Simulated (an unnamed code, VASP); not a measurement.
## Al3Ni29 (Ni0.9Al0.1, fcc solid solution): VASP beside the unnamed code

Wanted: the spread between two codes on one cell, functional and k mesh. The cell is invented: As first built, before any earlier steps moved the atoms or strained the cell (in the runner's words): 2x2x2 conventional cells of the Ni type (32 atoms: 3 Al, 29 Ni); Ni/Al share their sites, the best of 600 random draws by like-pair counts in two shells; start lattice by linear mixing of the end members' cells; atoms moved at random by 0.02 A. It may not be a known or stable phase. The structure shown is the end of the unnamed-code relaxation below.

Method: plane waves, with VASP 6.6.1 beside it; PBE, in the unnamed code.

## 1. Set-up

The cell holds 32 atoms: 3 Al and 29 Ni. Cell: a = 7.093 Å, b = 7.064 Å, c = 7.064 Å, α = 90.1°, β = 89.9°, γ = 89.9°. It derives from Ni (Ni type, space group 225), repeated 2×2×2. As first built, before any earlier steps moved the atoms or strained the cell (in the runner's words): 2x2x2 conventional cells of the Ni type (32 atoms: 3 Al, 29 Ni); Ni/Al share their sites, the best of 600 random draws by like-pair counts in two shells; start lattice by linear mixing of the end members' cells; atoms moved at random by 0.02 A.

As a file:

```xyz
32
Lattice="7.0930 0.0088 0.0088 0.0088 7.0644 -0.0035 0.0088 -0.0035 7.0640" Properties=species:S:1:pos:R:3 pbc="T T T"
Al    0.0152    3.5949    6.9946
Al    1.8526    3.5298    1.8490
Al    5.2504    1.6911    0.0086
Ni    0.0197    7.0464    0.0068
Ni    0.0056    1.7840    1.7457
Ni    1.7772    7.0621    1.7679
Ni    1.7789    1.7798    0.0090
Ni    0.0051    0.0030    3.5262
Ni    7.0937    1.7590    5.3202
Ni    1.7855    7.0636    5.3107
Ni    1.7700    1.7392    3.5554
Ni    0.0190    5.2823    1.7758
Ni    1.7852    5.2889    0.0083
Ni    7.0922    3.5292    3.5569
Ni    0.0143    5.3230    5.2685
Ni    1.7987    3.5304    5.2728
Ni    1.7920    5.3212    3.5521
Ni    3.5278    7.0465    0.0055
Ni    3.5513    1.7356    1.8030
Ni    5.3418    7.0485    1.7956
Ni    3.5604    7.0579    3.5416
Ni    3.5400    1.7575    5.2880
Ni    5.3290    7.0475    5.2786
Ni    5.3358    1.7671    3.5400
Ni    3.5600    3.5424    7.0569
Ni    3.5735    5.3138    1.7786
Ni    5.3252    3.5290    1.7574
Ni    5.3145    5.3291    0.0057
Ni    3.5864    3.5299    3.5555
Ni    3.5610    5.2972    5.3014
Ni    5.3282    3.5276    5.3142
Ni    5.3363    5.2891    3.5354
```

## 2. The unnamed code: relaxation, PBE

Unnamed-code runs on PAW files that the input asks for by source.

This run makes the geometry at which the two programs are then compared.

The input, input.yaml:

```yaml
crystal:
  lattice:
    - [7.093, 0.00881, 0.00877]
    - [0.00881, 7.06442, -0.00352]
    - [0.00877, -0.00352, 7.06404]
  atoms:
    - { symbol: Al, position: [0.00028, 0.50937, 0.99042] }
    - { symbol: Al, position: [0.26025, 0.49947, 0.26167] }
    # ... one line an atom, as in the record's system
magnetization:
  spin_polarized: true
kpoints:
  mp_grid: { grid: [4, 4, 4], shift: [0.5, 0.5, 0.5] }
hamiltonian:
  xc: pbe
  pseudopotentials: { kind: paw, source: dft }
scf:
  occupations: { method: methfessel_paxton, width: 0.15 }
output:
  forces: true
  stress: true
relax:
  f_tol: 0.02
  max_steps: 15
  cell: { stress_tol: 0.1 }
basis: {}
```

Run with:

```bash
$ dft run input.yaml --threads 32 --pin off --max-ram 143360MiB --backend cuda --events-out ev --progress --plain --runs-dir out
```

Numbers of over 12 decimals in the logs are rounded to 6 here.

What it wrote:

```text
Engine: dft, aarch64-unknown-linux-gnu
Pseudopotentials: kind: paw
Pseudopotential: Al, paw, valence charge 11, recommended cutoff 900 eV (normal), Al.paw
Pseudopotential: Ni, paw, valence charge 18, recommended cutoff 920 eV (normal), Ni.paw
device memory: the entry about to start is reckoned to put 85.1 GiB on a device that reports 182.5 GiB free
GPU FFT provider: cuFFT
GPU libraries: cuBLAS 13.8.1, cuFFT 12.4.0, cuSOLVER 12.3.2
GPU matrix products: emulated (plane waves: as basis.precision tells), large ones in fixed point in workspaces of 1.00 GiB
Crystal: 32 atoms, lattice volume = 353.963 Å³
Basis set: ecut = 920 eV, 22441 PW (Γ), exchange–correlation on 144×144×144 points (8 copies of the dense FFT grid, shifted against one another)
Bands: 346, of which v1, the nominal top of the filled ones, is band 278 counted from 1 (277 counted from 0)
Magnetic group: BNS 1.1 (UNI 1), of the structure as read, at distance tolerance 7.1e-5 Å
k-points: 32 of 64 (time reversal used)
Starting moments: Σ|m| = 20.3 μB on 29 of 32 sites
GPU buffer pool allocated for 373248 grid points (all kernels)
GPU transforms: local potential and band sums: pruned to the plane-wave sphere, on 72×72×72
Mixer restart at iter 1: flushing history
spin=Collinear: Kerker preconditioning applied to the charge; magnetization (m = ρ↑ − ρ↓) channel mixes plain (no charge-response kernel on spin).
Mixer restart at iter 5: flushing history
Mixer restart at iter 11: flushing history
iteration 11: the input's own smearing fills from here on; a Gaussian of 0.15 eV has filled iterations ahead of it
relax step   1: F+E_penalty+E_count = -176648.37069492 eV  Δ(F+E_penalty+E_count) = +0.000e0 eV  max|allowed force component| = 1.848e-2 eV/Å  Δτ_max = 0.0000 Å  P = -0.049 GPa  Ω = 353.963 Å³
device memory: the entry about to start is reckoned to put 85.1 GiB on a device that reports 182.4 GiB free
GPU FFT provider: cuFFT
GPU libraries: cuBLAS 13.8.1, cuFFT 12.4.0, cuSOLVER 12.3.2
GPU matrix products: emulated (plane waves: as basis.precision tells), large ones in fixed point in workspaces of 1.00 GiB
Starting moments: Σ|m| = 20.3 μB on 29 of 32 sites; this step starts from the density that it was given
GPU buffer pool allocated for 373248 grid points (all kernels)
GPU transforms: local potential and band sums: pruned to the plane-wave sphere, on 72×72×72
eigensolver tolerance schedule: the retry pair's looser diagonalisation over-reported the residual by 3209.21 of it (diagonalisation noise at 1.02 of the residual, at the tolerance the schedule requests for it); recorded, not acted on — ethr = c·dr2/N_el stays at c = 1.0e-1
spin=Collinear: Kerker preconditioning applied to the charge; magnetization (m = ρ↑ − ρ↓) channel mixes plain (no charge-response kernel on spin).
relax step   2: F+E_penalty+E_count = -176648.37069501 eV  Δ(F+E_penalty+E_count) = -8.655e-8 eV  max|allowed force component| = 1.847e-2 eV/Å  Δτ_max = 0.0000 Å  P = -0.048 GPa  Ω = 353.963 Å³  stress off target by 7.76e-2 GPa  SCF on the basis re-selected at this cell (its energy is not comparable with the rows above)
basis re-selected at this cell: Δ(F+E_penalty+E_count) = -8.655e-8 eV, ΔP = +0.000 GPa vs the last step (what re-selecting the basis moved, of the pressure what is left beyond the Pulay correction that the steps carried, after the strain that the cell walked since its last selection, with what the two solves' SCF thresholds leave and, on support functions, any second-order correction that the steps lacked; it is no m [...]
SCF converged after 9 iterations
Stability not checked: this state was not tested for a lower state beside it, because cold or Methfessel-Paxton smearing, or corrected tetrahedra, fill the levels in a way that the test cannot read (fill_not_monotonic; see scf.lower_state_search)
Magnetization: 11.5833 μB (283.2916 up, 271.7084 down)
Absolute magnetization: 13.8243 μB (∫|ρ↑−ρ↓|, with the PAW one-centre terms)
Spin contamination: 0.1681 ħ² per cell (⟨S²⟩ above its minimum at these occupations)
Per-site moments (μB) at R_I (Å): [(-0.023266, 1.007533), (-0.024615, 1.003519), (-0.024617, 1.003538), (0.453843, 1.025941), (0.288165, 1.023749), (0.520708, 1.024691), (0.354587, 1.023849), (0.496351, 1.018005), (0.361834, 1.028308), (0.503337, 1.020559), (0.398426, 1.020559), (0.361908, 1.028660), (0.305717, 1.012740), (0.453459, 1.025533), (0.457864, 1.007533), (0.442967, 1.022578), (0.505380, 1.019326), (0.39256 [...]
Free energy (F): -176648.370695 eV
Internal energy: -176648.302573 eV  (E = F + TS)
E sigma→0 (E₀):  -176648.353665 eV
Entropy (-TS):   -0.068122 eV (-2.129 meV/atom)
Fermi energy:    17.949365 eV
Step filling:    the computed levels leave a gap of 0.0002 eV = 0.0 smearing widths at the electron count; against every level under it full and every level over it empty, smearing changes F+E_penalty+E_count by -14.157 meV and its σ→0 estimate by +2.874 meV
--- Forces (eV/Å), atoms counted from 1 ---
  max |Σ_I F_I| component: 8.17e-7 eV/Å
--- Stress (GPa, compression-positive) ---
       -0.072045       0.012653       0.014384
        0.012653      -0.038238       0.025042
        0.014384       0.025042      -0.035211
  P = ⅓ Tr σ = -0.0485 GPa (-0.485 kbar)
--- Band table (eV; the first three rows and the last of 64) ---
--- Relaxed structure (1 steps of the walk, 1 accepted, 1 SCFs on fresh bases) ---
  F+E_penalty+E_count = -176648.37069501 eV   max|allowed force component| = 1.847e-2 eV/Å   (the final SCF, on the basis selected at the relaxed cell)
  cell:  # Å, volume = 353.9632 Å³
    - [7.093, 0.00881, 0.00877]
    - [0.00881, 7.06442, -0.00352]
    - [0.00877, -0.00352, 7.06404]
  atoms:
    [... one line an atom ...]
```

The job ended after 44 s (1 × NVIDIA GB200 with 32 threads of Arm Neoverse V2, shared host; peak memory 2.4 GiB).

## 3. VASP: single point, PBE

The same cell, functional, mesh and smearing now go to VASP, with its own data sets.

Lines of VASP's logs that name or quote its potential files are left out.

The input, INCAR:

```
SYSTEM = Al3Ni29
PREC = Accurate
ENCUT = 520
EDIFF = 1E-06
NELM = 200
ISMEAR = 1
SIGMA = 0.15
LREAL = Auto
ALGO = Normal
GGA = PE
NBANDS = 176
ISPIN = 2
MAGMOM = -0.02 -0.02 -0.02 0.45 0.29 0.52 0.35 0.5 0.36 0.5 0.4 0.36 0.31 0.45 0.46 0.44 0.51 0.39 0.37 0.4 0.59 0.47 0.51 0.52 0.38 0.47 0.35 0.44 0.39 0.56 0.31 0.5
LASPH = .TRUE.
LMAXMIX = 4
LORBIT = 11
LWAVE = .FALSE.
LCHARG = .FALSE.
ISIF = 2
ISYM = 0
GGA_COMPAT = .FALSE.
KPAR = 4
```

The input, POSCAR:

```
Al3Ni29
1.0
    7.0930000000      0.0088100000      0.0087700000
    0.0088100000      7.0644200000     -0.0035200000
    0.0087700000     -0.0035200000      7.0640400000
Al Ni
3 29
Direct
    0.0002800000      0.5093700000      0.9904200000
    0.2602500000      0.4994700000      0.2616700000
    0.7399200000      0.2384600000      0.0004200000
    0.0015400000      0.9974500000      0.0014600000
    0.0001700000      0.2526500000      0.2472500000
    0.2490000000      0.9994800000      0.2504500000
    0.2504800000      0.2516300000      0.0010900000
    0.0001000000      0.0006700000      0.4991800000
    0.9988600000      0.2481200000      0.7520200000
    0.2495600000      0.9999500000      0.7519800000
    0.2486200000      0.2461300000      0.5031200000
    0.0014400000      0.7478600000      0.2517500000
    0.2507500000      0.7483500000      0.0012300000
    0.9986500000      0.4985800000      0.5025300000
    0.0001600000      0.7538700000      0.7461900000
    0.2520400000      0.4998000000      0.7463700000
    0.2510900000      0.7531800000      0.5029000000
    0.4961200000      0.9968400000      0.0006600000
    0.5000600000      0.2451800000      0.2547400000
    0.7515600000      0.9969300000      0.2537500000
    0.5001000000      0.9987000000      0.5012400000
    0.4978500000      0.2485300000      0.7480900000
    0.7491400000      0.9970400000      0.7468100000
    0.7513300000      0.2494500000      0.5003200000
    0.5000500000      0.5013200000      0.9986200000
    0.5025600000      0.7516900000      0.2515300000
    0.7498400000      0.4987300000      0.2481000000
    0.7483300000      0.7534300000      0.0002500000
    0.5043900000      0.4992900000      0.5029500000
    0.5001900000      0.7495900000      0.7502300000
    0.7496400000      0.4987900000      0.7516100000
    0.7507900000      0.7480100000      0.4999200000
```

The input, KPOINTS:

```
Points of the shifted mesh
64
Reciprocal
 0.1250000000  0.1250000000  0.1250000000 1
 0.1250000000  0.1250000000  0.3750000000 1
 0.1250000000  0.1250000000  0.6250000000 1
 0.1250000000  0.1250000000  0.8750000000 1
 0.1250000000  0.3750000000  0.1250000000 1
 0.1250000000  0.3750000000  0.3750000000 1
 0.1250000000  0.3750000000  0.6250000000 1
 0.1250000000  0.3750000000  0.8750000000 1
 0.1250000000  0.6250000000  0.1250000000 1
 0.1250000000  0.6250000000  0.3750000000 1
 0.1250000000  0.6250000000  0.6250000000 1
 0.1250000000  0.6250000000  0.8750000000 1
 0.1250000000  0.8750000000  0.1250000000 1
 0.1250000000  0.8750000000  0.3750000000 1
 0.1250000000  0.8750000000  0.6250000000 1
 0.1250000000  0.8750000000  0.8750000000 1
 0.3750000000  0.1250000000  0.1250000000 1
 0.3750000000  0.1250000000  0.3750000000 1
 0.3750000000  0.1250000000  0.6250000000 1
 0.3750000000  0.1250000000  0.8750000000 1
 0.3750000000  0.3750000000  0.1250000000 1
 0.3750000000  0.3750000000  0.3750000000 1
 0.3750000000  0.3750000000  0.6250000000 1
 0.3750000000  0.3750000000  0.8750000000 1
 0.3750000000  0.6250000000  0.1250000000 1
 0.3750000000  0.6250000000  0.3750000000 1
 0.3750000000  0.6250000000  0.6250000000 1
 0.3750000000  0.6250000000  0.8750000000 1
 0.3750000000  0.8750000000  0.1250000000 1
 0.3750000000  0.8750000000  0.3750000000 1
 0.3750000000  0.8750000000  0.6250000000 1
 0.3750000000  0.8750000000  0.8750000000 1
 0.6250000000  0.1250000000  0.1250000000 1
 0.6250000000  0.1250000000  0.3750000000 1
 0.6250000000  0.1250000000  0.6250000000 1
 0.6250000000  0.1250000000  0.8750000000 1
 0.6250000000  0.3750000000  0.1250000000 1
 0.6250000000  0.3750000000  0.3750000000 1
 0.6250000000  0.3750000000  0.6250000000 1
 0.6250000000  0.3750000000  0.8750000000 1
 0.6250000000  0.6250000000  0.1250000000 1
 0.6250000000  0.6250000000  0.3750000000 1
 0.6250000000  0.6250000000  0.6250000000 1
 0.6250000000  0.6250000000  0.8750000000 1
 0.6250000000  0.8750000000  0.1250000000 1
 0.6250000000  0.8750000000  0.3750000000 1
 0.6250000000  0.8750000000  0.6250000000 1
 0.6250000000  0.8750000000  0.8750000000 1
 0.8750000000  0.1250000000  0.1250000000 1
 0.8750000000  0.1250000000  0.3750000000 1
 0.8750000000  0.1250000000  0.6250000000 1
 0.8750000000  0.1250000000  0.8750000000 1
 0.8750000000  0.3750000000  0.1250000000 1
 0.8750000000  0.3750000000  0.3750000000 1
 0.8750000000  0.3750000000  0.6250000000 1
 0.8750000000  0.3750000000  0.8750000000 1
 0.8750000000  0.6250000000  0.1250000000 1
 0.8750000000  0.6250000000  0.3750000000 1
 0.8750000000  0.6250000000  0.6250000000 1
 0.8750000000  0.6250000000  0.8750000000 1
 0.8750000000  0.8750000000  0.1250000000 1
 0.8750000000  0.8750000000  0.3750000000 1
 0.8750000000  0.8750000000  0.6250000000 1
 0.8750000000  0.8750000000  0.8750000000 1
```

PAW data sets: Al and Ni (PBE family, release 64).

Run with:

```bash
$ mpirun -np 4 vasp_std
```

What it wrote:

```text
[banner, memory and clock lines left out]
running    4 mpi-ranks, on    1 nodes
[...]
LDA part: xc-table for (Slater+PW92), standard interpolation
 POSCAR, INCAR and KPOINTS ok, starting setup
[...]
entering main loop
       N       E                     dE             d eps       ncg     rms          rms(c)
DAV:   1     0.264545264370E+04    0.26455E+04   -0.12511E+05 45056   0.239E+03
DAV:   2     0.118736133645E+03   -0.25267E+04   -0.24594E+04 45056   0.516E+02
DAV:   3    -0.191559778559E+03   -0.31030E+03   -0.27078E+03 45064   0.209E+02
DAV:   4    -0.207384090352E+03   -0.15824E+02   -0.14972E+02 49856   0.501E+01
[...]
DAV:  35    -0.174056400838E+03    0.22033E-05   -0.71487E-06 41568   0.346E-02    0.194E-02
DAV:  36    -0.174056399708E+03    0.11306E-05   -0.38320E-06 26760   0.255E-02    0.103E-02
DAV:  37    -0.174056399849E+03   -0.14096E-06   -0.21009E-06 24528   0.172E-02
   1 F= -.17405640E+03 E0= -.17403831E+03  d E =-.542585E-01  mag=    10.7063
```

Parts of OUTCAR (step 3):

```text
  Total       -0.2873464     -0.2747849     -0.2698686      0.0766337      0.0520143      0.0797686
  in kB       -1.3006430     -1.2437849     -1.2215318      0.3468742      0.2354371      0.3610642
  external PRESSURE =      -1.2553199 kB  Pullay stress =       0.0000000 kB

 POSITION                                       TOTAL-FORCE (eV/Angst)
 -----------------------------------------------------------------------------------
      0.01516      3.59492      6.99458        -0.000783      0.010956     -0.005735
      1.85265      3.52984      1.84897         0.011606      0.004284      0.008764
      5.25036      1.69110      0.00862        -0.006656     -0.013637     -0.005119
      0.01972      7.04641      0.00682         0.003903      0.007787     -0.001768
      0.00560      1.78396      1.74570         0.000359      0.010123     -0.008986
      1.77716      7.06206      1.76785        -0.002868      0.003777     -0.000066
      1.77888      1.77982      0.00901         0.002421      0.017729      0.004775
      0.00509      0.00298      3.52623         0.001575      0.004670     -0.001731
      7.09370      1.75898      5.32019        -0.002922     -0.010236      0.020858
      1.78553      7.06362      5.31069         0.001173     -0.001609      0.006481
      1.77004      1.73919      3.55537        -0.003207      0.000516     -0.012226
      0.01901      5.28232      1.77575         0.000580     -0.020501      0.009623
      1.78517      5.28886      0.00825        -0.005475     -0.020052     -0.002230
      7.09222      3.52921      3.55690        -0.001702     -0.003253     -0.009351
[...]
-----------------------------------------------------------------------------------
    total drift:                                0.002949      0.008069     -0.004788

  FREE ENERGIE OF THE ION-ELECTRON SYSTEM (eV)
  ---------------------------------------------------
  free  energy   TOTEN  =      -174.0563998487 eV

  energy  without entropy=     -174.0021413219  energy(sigma->0) =     -174.03831367

 magnetization (x)
# of ion       s       p       d       tot
------------------------------------------
    1       -0.003  -0.011   0.000  -0.014
    2       -0.003  -0.011   0.000  -0.015
    3       -0.003  -0.011   0.000  -0.015
    4       -0.005  -0.017   0.422   0.400
    5       -0.005  -0.017   0.262   0.240
    6       -0.005  -0.016   0.488   0.467
    7       -0.004  -0.017   0.322   0.301
    8       -0.005  -0.017   0.474   0.452
    9       -0.005  -0.018   0.337   0.314
   10       -0.005  -0.017   0.479   0.457
   11       -0.005  -0.018   0.371   0.349
   12       -0.005  -0.018   0.337   0.314
   13       -0.005  -0.018   0.284   0.261
[...]
--------------------------------------------------
tot         -0.152  -0.541  11.781  11.088

[... 1 further part left out ...]
```

The magnetic state follows from one typed start and may not be the lowest.

## 4. Comparison

Known differences besides the potentials themselves: VASP starts from the moments at which the unnamed code ended; the data sets hold 555 valence electrons in the unnamed code (on PAW files that the input asks for by source) and 299 in VASP; the cutoff is 920 eV in the unnamed code and 520 eV in VASP (PREC = Accurate, projectors in real space); site moments are counted in spheres of each program's own size. Total energies have different zeros and are not compared.

Compared:

| quantity | unnamed code | VASP | difference |
| --- | --- | --- | --- |
| total moment (μB) | 11.58 | 10.71 | +0.88 |
| moment on Ni21 (μB) | 0.59 | 0.54 | +0.05 |
| moment on Ni30 (μB) | 0.56 | 0.51 | +0.04 |
| moment on Ni6 (μB) | 0.52 | 0.47 | +0.05 |
| moment on Ni24 (μB) | 0.52 | 0.47 | +0.05 |
| moment on Ni32 (μB) | 0.50 | 0.46 | +0.05 |
| moment on Ni10 (μB) | 0.50 | 0.46 | +0.05 |
| moment on Ni8 (μB) | 0.50 | 0.45 | +0.04 |
| moment on Ni17 (μB) | 0.51 | 0.45 | +0.05 |

The two runs ended with unlike total or site moments, perhaps in different magnetic states; the other differences may follow from that, so they don't measure the programs' precision.

## 5. Results

| Item | Value |
| --- | --- |
| difference in total moment (single point, PBE) | 0.88 μB |

In words: The difference in total moment is 0.88 μB (single point, PBE). The data sets hold unlike numbers of valence electrons (555 in the unnamed code and 299 in VASP), so part of the differences may come from the potentials. The runs of the single point, PBE pair ended with unlike moments, so it says little about numerical agreement. What causes the difference of the single point, PBE pair stays open here. How closely two codes agree says nothing of how well the functional describes the real material.

[Lines on the potential files, build, host, timing and source positions are cut from VASP's logs without a mark.]

[Logs are printed without paths, hosts, clocks, repeated set-up lines and the standing remarks that a program may print on its own settings, such as how far it seeks lower states.]

[Hosts, paths, dates, database ids (printed as entryN), source tags and the programs' standing remarks are cut or masked in the printed files.]

[VASP runs that did not converge can be left out without a line of their own.]
